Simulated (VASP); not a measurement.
# BaSbPt (P-6m2) in VASP: single point with r2SCAN

Aim: the single point of BaSbPt with r2SCAN.

Everything below comes from runs of VASP 6.6.1. Logs are shortened: lines on timing, memory, paths and dates and some standing lists are left out, and cuts for length are marked.

### 1 The cell of the first run

It takes space group P-6m2 (No. 187, hexagonal). The conventional cell has a = 4.573 Å, b = 4.573 Å, c = 4.942 Å, α = 90.00°, β = 90.00°, γ = 120.00°. Ba (site symmetry -6m2) has 6 Sb at 3.62 Å and 6 Pt at 3.62 Å and 6 Ba at 4.57 Å within 4.8 Å. Sb (site symmetry -6m2) has 3 Pt at 2.64 Å within 3.5 Å. Within 3.5 Å of Pt (site symmetry -6m2) lie 3 Sb at 2.64 Å.

### 2 Single point, r2SCAN

POSCAR

```
BaSbPt
1.0
    4.5730084912      0.0000000000      0.0000000000
   -2.2865042456      3.9603415251      0.0000000000
    0.0000000000      0.0000000000      4.9420795926
Ba Sb Pt
1 1 1
Direct
    0.0000000000      0.0000000000      0.0000000000
    0.6666666667      0.3333333333      0.5000000000
    0.3333333333      0.6666666667      0.5000000000
```

INCAR.step1

```
ALGO     = Normal         # electronic algorithm
EDIFF    = 1E-4           # SCF threshold, eV
ENCUT    = 520            # plane-wave cutoff, eV
GGA      = PE             # functional
ISMEAR   = 0              # smearing method
LASPH    = True           # aspherical terms in the spheres
LCHARG   = False          # write CHGCAR
LREAL    = False          # projectors in reciprocal space
LWAVE    = True           # write WAVECAR
NBANDS   = 20             # bands
NELM     = 100            # most SCF steps
PREC     = Accurate       # precision mode
SIGMA    = 0.1            # smearing width, eV
```

INCAR.step2

```
ALGO     = Normal         # electronic algorithm
EDIFF    = 1E-6           # SCF threshold, eV
ENCUT    = 520            # plane-wave cutoff, eV
ISIF     = 2              # what is computed and relaxed
ISMEAR   = 0              # smearing method
ISTART   = 1            
LASPH    = True           # aspherical terms in the spheres
LCHARG   = True           # write CHGCAR
LELF     = True           # ELF
LMIXTAU  = True         
LREAL    = False          # projectors in reciprocal space
LVHAR    = True         
LWAVE    = False          # write WAVECAR
METAGGA  = R2SCAN         # meta-GGA
NBANDS   = 20             # bands
NELM     = 100            # most SCF steps
PREC     = Accurate       # precision mode
SIGMA    = 0.1            # smearing width, eV
```

KPOINTS

```
k-points
0
Gamma
  12 12 8
```

Potentials or basis: VASP PAW PBE potentials, release 64 (Ba_sv, Sb, Pt).

Run with:

```console
cat potpaw_PBE.64/Ba_sv/POTCAR potpaw_PBE.64/Sb/POTCAR potpaw_PBE.64/Pt/POTCAR > POTCAR
cp INCAR.step1 INCAR
mpirun -np 1 vasp_std > vasp.out
cp INCAR.step2 INCAR
mpirun -np 1 vasp_std > vasp.out
```

OUTCAR:

```text
EDIFF = 1E-6
   ENCUT = 520
   ISIF = 2
   ISMEAR = 0
   ISTART = 1
   LASPH = True
   LREAL = False
   METAGGA = R2SCAN
   NELM = 100
   PREC = Accurate

 ion  position               nearest neighbor table
   1  0.000  0.000  0.000-   2 3.62   3 3.62   2 3.62   3 3.62   3 3.62   3 3.62   2 3.62   2 3.62
                             2 3.62   2 3.62   3 3.62   3 3.62
   2  0.667  0.333  0.500-   3 2.64   3 2.64   3 2.64   1 3.62   1 3.62   1 3.62   1 3.62   1 3.62
                             1 3.62
   3  0.333  0.667  0.500-   2 2.64   2 2.64   2 2.64   1 3.62   1 3.62   1 3.62   1 3.62   1 3.62
                             1 3.62

  LATTYP: Found a hexagonal cell.
 ALAT       =     4.5730084912
 C/A-ratio  =     1.0807064107

  Lattice vectors:

 A1 = (   4.5730084912,   0.0000000000,   0.0000000000)
 A2 = (  -2.2865042456,   3.9603415251,   0.0000000000)
 A3 = (   0.0000000000,   0.0000000000,   4.9420795926)

Analysis of symmetry for initial positions (statically):
=====================================================================
 Subroutine PRICEL returns:
 Original cell was already a primitive cell.

 Routine SETGRP: Setting up the symmetry group for a
 hexagonal supercell.

 Subroutine GETGRP returns: Found 12 space group operations
 (whereof 12 operations were pure point group operations)
 out of a pool of 24 trial point group operations.

The static configuration has the point symmetry D_3h.

Analysis of symmetry for dynamics (positions and initial velocities):
=====================================================================
 Subroutine PRICEL returns:
 Original cell was already a primitive cell.

 Routine SETGRP: Setting up the symmetry group for a
 hexagonal supercell.

 Subroutine GETGRP returns: Found 12 space group operations
 (whereof 12 operations were pure point group operations)
 out of a pool of 24 trial point group operations.

The dynamic configuration has the point symmetry D_3h.

 Subroutine INISYM returns: Found 12 space group operations
 (whereof 12 operations are pure point group operations),
 and found     1 'primitive' translations

----------------------------------------------------------------------------------------

                                     Primitive cell

  volume of cell :      89.5044

  direct lattice vectors                    reciprocal lattice vectors
     4.573008491  0.000000000  0.000000000     0.218674424  0.126251738  0.000000000
[... 82 lines left out ...]
   ISPIN  =      1    spin polarized calculation?
   LNONCOLLINEAR =      F non collinear calculations
   LSORBIT =      F    spin-orbit coupling
   LASPH  =      T    aspherical Exc in radial PAW
   ENCUT  =  520.0 eV  38.22 Ry    6.18 a.u.   8.50  8.50  9.19*2*pi/ulx,y,z
   NELM   =    100;   NELMIN=  2; NELMDL=  0     # of ELM steps
   EDIFF  = 0.1E-05   stopping-criterion for ELM
   LREAL  =      F    real-space projection
   EDIFFG = 0.1E-04   stopping-criterion for IOM
   NSW    =      0    number of steps for IOM
   IBRION =     -1    ionic relax: 0-MD 1-quasi-New 2-CG
   NFREE  =      0    steps in history (QN), initial steepest desc. (CG)
   ISIF   =      2    stress and relaxation
   ISYM   =      2    0-nonsym 1-usesym 2-fastsym
   POTIM  = 0.5000    time-step for ionic-motion
   TEBEG  =    0.0;   TEEND  =   0.0 temperature during run
   PSTRESS=    0.0 pullay stress
   NELECT =      25.0000    total number of electrons
   NUPDOWN=      -1.0000    fix difference up-down
   EMIN   =  10.00;   EMAX   =-10.00  energy-range for DOS
   EFERMI =   0.00;   METHOD = LEGACY
   ISMEAR =     0;   SIGMA  =   0.10  broadening in eV -4-tet -1-fermi 0-gaus
   EFERMI_NEDOS =   21; number of points for ismear=-14 and -15
   IALGO  =     38    algorithm
   IMIX   =      4    mixing-type and parameters
     AMIX     =   0.40;   BMIX     =  1.00
     AMIX_MAG =   1.60;   BMIX_MAG =  1.00
  volume/ion in A,a.u.               =      29.83       201.34
  Fermi-wavevector in a.u.,A,eV,Ry     =   1.070139  2.022269 15.581347  1.145197
  Thomas-Fermi vector in A             =   2.205840
   LORBIT       =      0    0 simple, 1 ext, 2 COOP (PROOUT), +10 PAW based schemes
   METAGGA = R2SCAN    functional components
   LHFCALC =     F    Hartree Fock is set to
   AEXX    =    0.0000 exact exchange contribution
   IVDW    =     0    specifies the selected vdW correction
   LEPSILON=     F    determine dielectric tensor
   LRPA    =     F    only Hartree local field effects (RPA)
 non-spin polarized calculation
 Gauss-broadening in eV      SIGMA  =   0.10
  energy-cutoff  :      520.00
  volume of cell :       89.50
 maximum number of plane-waves:      2449
 NGX is ok and might be reduce to    36
   NGX = 17   NGY = 17   NGZ = 19

 number of electron      24.9999999 magnetization

 Free energy of the ion-electron system (eV)
  ---------------------------------------------------
  ext. energy  EPLUGINS =         0.00000000
  ---------------------------------------------------
  free energy    TOTEN  =      -106.86326344 eV

  energy without entropy =     -106.85113431  energy(sigma->0) =     -106.85719888

 E-fermi :   5.0155     XC(G=0): -10.2514

 val. band max:        5.0142039711   @ k =   0.2500   0.0833   0.2500
 cond. band min:       5.0209633946   @ k =   0.2500   0.2500   0.1250
 fundamental gap:      0.0067594235
 Fermi energy:         5.0154962840

 k-point     1 :       0.0000    0.0000    0.0000
  band No.  band energies     occupation
      1     -23.5168      2.00000
      2      -8.3133      2.00000
      3      -8.2360      2.00000
      4      -8.2360      2.00000
      5      -5.4086      2.00000
      6       0.7320      2.00000
[... 541 lines left out ...]
     19      10.6218      0.00000
     20      11.6926      0.00000

 [... further k-points ...]
[... 5 lines left out ...]
  --------------------------------------------------------------------------------------
  -------------------------------------------------------------------------------------
  Total        0.1538584      0.1538584      0.2899084      0.0000000     -0.0000000      0.0000000
  in kB        2.7541484      2.7541484      5.1895178      0.0000000     -0.0000000      0.0000000
  external PRESSURE =       3.5659382 kB  Pullay stress =       0.0000000 kB

 VOLUME and BASIS-vectors are now :
 -----------------------------------------------------------------------------
  energy-cutoff  :      520.00
  volume of cell :       89.50
      direct lattice vectors                 reciprocal lattice vectors
     4.573008491  0.000000000  0.000000000     0.218674424  0.126251738  0.000000000
    -2.286504246  3.960341525  0.000000000     0.000000000  0.252503476  0.000000000
     0.000000000  0.000000000  4.942079593     0.000000000  0.000000000  0.202343969

 POSITION                                       TOTAL-FORCE (eV/Angst)
 -----------------------------------------------------------------------------------
      0.00000      0.00000      0.00000        -0.000000     -0.000000      0.000000
      2.28650      1.32011      2.47104        -0.000000      0.000000      0.000000
     -0.00000      2.64023      2.47104         0.000000     -0.000000      0.000000
 -----------------------------------------------------------------------------------
    total drift:                               -0.000000      0.000000     -0.000000

  FREE ENERGIE OF THE ION-ELECTRON SYSTEM (eV)
  ---------------------------------------------------
  free  energy   TOTEN  =      -106.8632634435 eV

  energy  without entropy=     -106.8511343089  energy(sigma->0) =     -106.85719888
```

OUTCAR.step1:

```text
EDIFF = 1E-4
   ENCUT = 520
   GGA = PE
   ISMEAR = 0
[... 782 lines left out ...]
      0.00000      0.00000      0.00000         0.000000     -0.000000      0.000000
      2.28650      1.32011      2.47104        -0.000000      0.000000      0.000000
     -0.00000      2.64023      2.47104         0.000000     -0.000000      0.000000
 -----------------------------------------------------------------------------------
    total drift:                               -0.000000      0.000000     -0.000000

  FREE ENERGIE OF THE ION-ELECTRON SYSTEM (eV)
  ---------------------------------------------------
  free  energy   TOTEN  =       -14.9405678426 eV

  energy  without entropy=      -14.9282328849  energy(sigma->0) =      -14.93440036
```

It took 5.9 min on 1 thread of Intel Xeon Platinum 8375C at 2.90GHz (Ice Lake), shared host; peak memory 0.38 GiB.

Results:

```yaml
Free_energy: -106.8633 eV
Pressure: 0.4 GPa
```

Caveat: the PAW data sets were made with another functional, which shifts forces and pressure a little; spin-orbit coupling is left out, which moves the levels of the heavy elements.
